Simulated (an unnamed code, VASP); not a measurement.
**Cross-check of ZrSe2 between VASP and the unnamed code**

Aim: how closely do two programs agree when they are given the same cell, functional and k mesh? The cell is taken from a series of runs on this material, whose earlier steps may have relaxed, scaled, displaced or heated it; both programs get it as it stands.

Method: plane waves, with VASP 6.6.1 beside it; PBEsol, in the unnamed code.

## 1. The starting structure

Symmetry: P-3m1, No. 164, trigonal system. The conventional cell has a = 3.798 Å, b = 3.798 Å, c = 6.192 Å, α = 90.00°, β = 90.00°, γ = 120.00°. Nearest to Zr lie 6 Se at 2.69 Å. Nearest to Se lie 3 Zr at 2.69 Å. Farther neighbours and most contacts between anions are not listed.

## 2. The unnamed code: zone-centre phonons, PBEsol

The unnamed code runs on its default PAW (the set named soft_2) files.

Second derivatives magnify differences that forces hide, and they need a tight electronic threshold.

File input.yaml:

```yaml
crystal:
  lattice:
    - [3.798, 0.0, 0.0]
    - [-1.899, 3.2891644836, 0.0]
    - [0.0, 0.0, 6.192]
  atoms:
    - { symbol: Zr, position: [0.0, 0.0, 0.0] }
    - { symbol: Se, position: [0.3333333333, 0.6666666667, 0.2514136824] }
    - { symbol: Se, position: [0.6666666667, 0.3333333333, 0.7485863176] }
kpoints:
  mp_grid: { grid: [12, 12, 6] }
hamiltonian:
  xc: pbesol
scf:
  occupations: { method: fixed }
output:
  eigenvalues: true
phonons:
  method: dfpt
```

Started as:

```bash
dft run input.yaml --threads 8 --pin off --max-ram 14336MiB --backend cpu --events-out ev --progress --plain --runs-dir out
```

Numbers of over 12 decimals in the logs are rounded to 6 here.

Log:

```text
Engine: dft, aarch64-unknown-linux-gnu
Pseudopotentials: kind: paw
Pseudopotential: Zr, paw, valence charge 12, recommended cutoff 420 eV (normal), Zr.paw
Pseudopotential: Se, paw, valence charge 16, recommended cutoff 420 eV (normal), Se.paw
Functional definition: PBEsol
  exchange = pbesol_x
  correlation = pbesol_c
Crystal: 3 atoms, lattice volume = 77.352 Å³
Basis set: ecut = 420 eV, 1521 PW (Γ), exchange–correlation on 54×54×90 points (8 copies of the dense FFT grid, shifted against one another)
Bands: 27, of which v1, the nominal top of the filled ones, is band 22 counted from 1 (21 counted from 0)
Symmetry: 12 space group operations
k-points: 242 of 864 (irreducible under 2 space group operations, time reversal used)
Non-local potential: Zr, projectors of the file, l = 0: 3, l = 1: 2, l = 2: 2, l = 3: 2
Non-local potential: Se, projectors of the file, l = 0: 2, l = 1: 2, l = 2: 3, l = 3: 1
PAW form: soft (Blöchl's): semilocal exchange-correlation on the pseudo side does not see the compensation charge
PAW frozen core: Zr, regenerated for the run's functional, and the local potential with it (the file was generated under x = pbe(κ = 0.804, μ = 0.219515), c = pbe(β = 0.066725))
PAW frozen core: Se, regenerated for the run's functional, and the local potential with it (the file was generated under x = pbe(κ = 0.804, μ = 0.219515), c = pbe(β = 0.066725))
PAW one-centre angular grid: Zr, 590 points (default); XC on 64 Gauss nodes
PAW one-centre angular grid: Se, 590 points (default); XC on 64 Gauss nodes
Initial density: superposition of atomic densities (neutral atoms: chi_scale 0, normalization atom), corrected by the library's trained network
Initial wavefunctions: pseudopotential atomic-orbital guess
Functional: x = pbesol(κ = 0.804, μ = 0.123457), c = pbesol(β = 0.046)
SCF iter   1: F=—  HF=-14981.065685 eV  |F-HF|=—  |Δ(HF+E_count)|=         —  Δρ=2.53e-3  dr2=7.91e-3  ethr=1.77e-3  ⟨swp⟩=4.0  Hψ=23388  notcnv=0  defer=341
preconditioner: auto → Resta (q_TF=auto, 2.483 Å⁻¹)  ε∞=5.6  [insulator: Δε(μ)=0.275 eV  Ē_g=7.848 eV  n_scr=22 (ndim 8)  ℏωp=16.9 eV  f_vac=0.064  ε∞_Penn≈5.6]
SCF iter   2: F=—  HF=-14981.063873 eV  |F-HF|=—  |Δ(HF+E_count)|=   1.81e-3  Δρ=1.25e-3  dr2=9.91e-4  ethr=1.80e-5  ⟨swp⟩=3.0  Hψ=14271  notcnv=0  defer=722
SCF iter   3: F=—  HF=-14981.063959 eV  |F-HF|=—  |Δ(HF+E_count)|=   8.67e-5  Δρ=6.43e-4  dr2=3.17e-4  ethr=2.25e-6  ⟨swp⟩=2.4  Hψ=8323  notcnv=0  defer=722
SCF iter   4: F=—  HF=-14981.064048 eV  |F-HF|=—  |Δ(HF+E_count)|=   8.91e-5  Δρ=1.04e-4  dr2=1.42e-5  ethr=7.21e-7  ⟨swp⟩=2.0  Hψ=8599  notcnv=0  defer=610
SCF iter   5: F=—  HF=-14981.064060 eV  |F-HF|=—  |Δ(HF+E_count)|=   1.11e-5  Δρ=2.79e-5  dr2=6.45e-7  ethr=3.23e-8  ⟨swp⟩=2.0  Hψ=8228  notcnv=0  defer=242
SCF iter   6: F=—  HF=-14981.064061 eV  |F-HF|=—  |Δ(HF+E_count)|=   1.05e-6  Δρ=1.03e-5  dr2=1.56e-7  ethr=1.47e-9  ⟨swp⟩=2.0  Hψ=11377  notcnv=0  defer=242
SCF iter   7: F=—  HF=-14981.064061 eV  |F-HF|=—  |Δ(HF+E_count)|=   1.69e-7  Δρ=2.58e-6  dr2=8.11e-9  ethr=3.55e-10  ⟨swp⟩=2.0  Hψ=11374  notcnv=0  defer=242
SCF iter   8: F=—  HF=-14981.064061 eV  |F-HF|=—  |Δ(HF+E_count)|=   8.09e-9  Δρ=8.25e-7  dr2=9.85e-10  ethr=1.84e-11  ⟨swp⟩=2.0  Hψ=11374  notcnv=0  defer=242
SCF iter   9: F=-14981.064061 eV  HF=-14981.064061 eV  |F-HF|=5.09e-11  |Δ(HF+E_count)|=   1.01e-9  Δρ=2.36e-7  dr2=5.93e-11  ethr=1.00e-12  ⟨swp⟩=9.1  Hψ=40604  notcnv=0
SCF 1 converged in 9 iterations: F = -14981.064061 eV  dr2 = 5.93e-11
  greatest PAW one-centre occupation: 1.000 electrons in one spin orbital (limit 2), on the Se atom at site 2 (counted from 0), in its partial waves of l = 2
DFPT response loops at Γ: preconditioner auto → Resta (q_TF=auto, 2.483 Å⁻¹)  ε∞=14.1 (no band partly filled); β = 1.00, the filter's whole step (`scf.mixing.beta` (0.50) is not read by the response loops at its default; to damp them type it under 1.00, their step now; it binds the ground state too); Broyden in place of MSR1
SCF converged after 9 iterations
Free energy (F): -14981.064061 eV
Harris-Foulkes:  -14981.064061 eV  (|F-HF|=5.09e-11)
Internal energy: -14981.064061 eV  (E = F + TS)
E sigma→0 (E₀):  -14981.064061 eV
Fermi energy:    8.601649 eV
--- Per-component energies (eV) ---
  E_band       = -903.540277
  E_kinetic    = 569.607640
  E_local      = -5888.699221  (includes V_loc(G=0)·N_el)
  E_nonlocal   = -1106.162987
  E_hartree    = 2776.478434
  E_xc         = -367.691842
  E_vxc        = -387.203649  (∫ρ·V_xc dr)
  E_paw        = -6634.546369  (= ΣΔE_a)
  E_vpaw       = 355.962238  (= ΣTr[D̂ρ^β])
  E_aug_tail   = -0.001173  (compensation charges beyond the density's cutoff)
  E_ewald      = -4332.231164
  E_core_change = 2.182621  (= ΣΔE_core)
  E_smearing   = -0.000000  (= −TS)
  E_closure    = 0.000000  (closes the sum)
  Σ components = -14981.064061   (vs F -14981.064061, Δ=0.00e0)
--- Band table (eV; the first three rows and the last of 242) ---
  k-point 0: bands = [... 18 lower, 5.8952, 8.5518, 8.5518, 8.6016, 9.6191, 9.6191, 10.1121, 12.8891, ... 1 higher]
  k-point 1: bands = [... 18 lower, 5.9071, 8.0448, 8.5077, 8.5077, 9.6122, 9.6122, 10.2986, 12.9863, ... 1 higher]
  k-point 2: bands = [... 18 lower, 5.9316, 7.0704, 8.4216, 8.4216, 9.5978, 9.5978, 10.4536, 13.1893, ... 1 higher]
  k-point 241: bands = [... 18 lower, 5.9719, 6.1253, 6.5557, 7.0505, 10.1439, 10.3959, 11.2522, 12.7371, ... 1 higher]
--- Phonons (Γ-DFPT): 4 representative perturbations + reference, on 242 of 864 k-points (Σ response iterations 12) ---
  k mesh reduced under 2 symmetry operations, with k and −k counted as one. Each operation leaves every solved perturbation unchanged. A smaller set is not used because it would not reduce the number of displacements times k-points to solve
  ASR residual: 9.303e-5 → 0.000e0 eV/Å²; symmetrization residual: 8.999e-6 eV/Å²
  ASR residual per site (eV/Å²): 9.30e-5 1.86e-5 1.86e-5
  Γ frequencies (cm⁻¹): 0.00 0.00 0.00 105.80 105.80 143.29 143.29 183.27 235.99
  non-analytic LO–TO correction: not included (Born effective charges unavailable; polar crystals: no LO–TO splitting at Γ)
```

It took 28 s on 8 threads of Arm Neoverse V2, shared host; peak memory 1.8 GiB.

In the SCF lines HF is the Harris–Foulkes energy and dr2 the Hartree energy of the density residual, in eV; the loop may stop once dr2 is under the threshold and the program's other checks hold. Hψ counts applications of the Hamiltonian.

(Continued in part 2 of 2.)

[Lines on the potential files, build, host, timing and source positions are cut from VASP's logs without a mark.]

[Logs are printed without paths, hosts, clocks, repeated set-up lines and the standing remarks that a program may print on its own settings, such as how far it seeks lower states.]

[Hosts, paths, dates, database ids (printed as entryN), source tags and the programs' standing remarks are cut or masked in the printed files.]

[VASP runs that did not converge can be left out without a line of their own.]
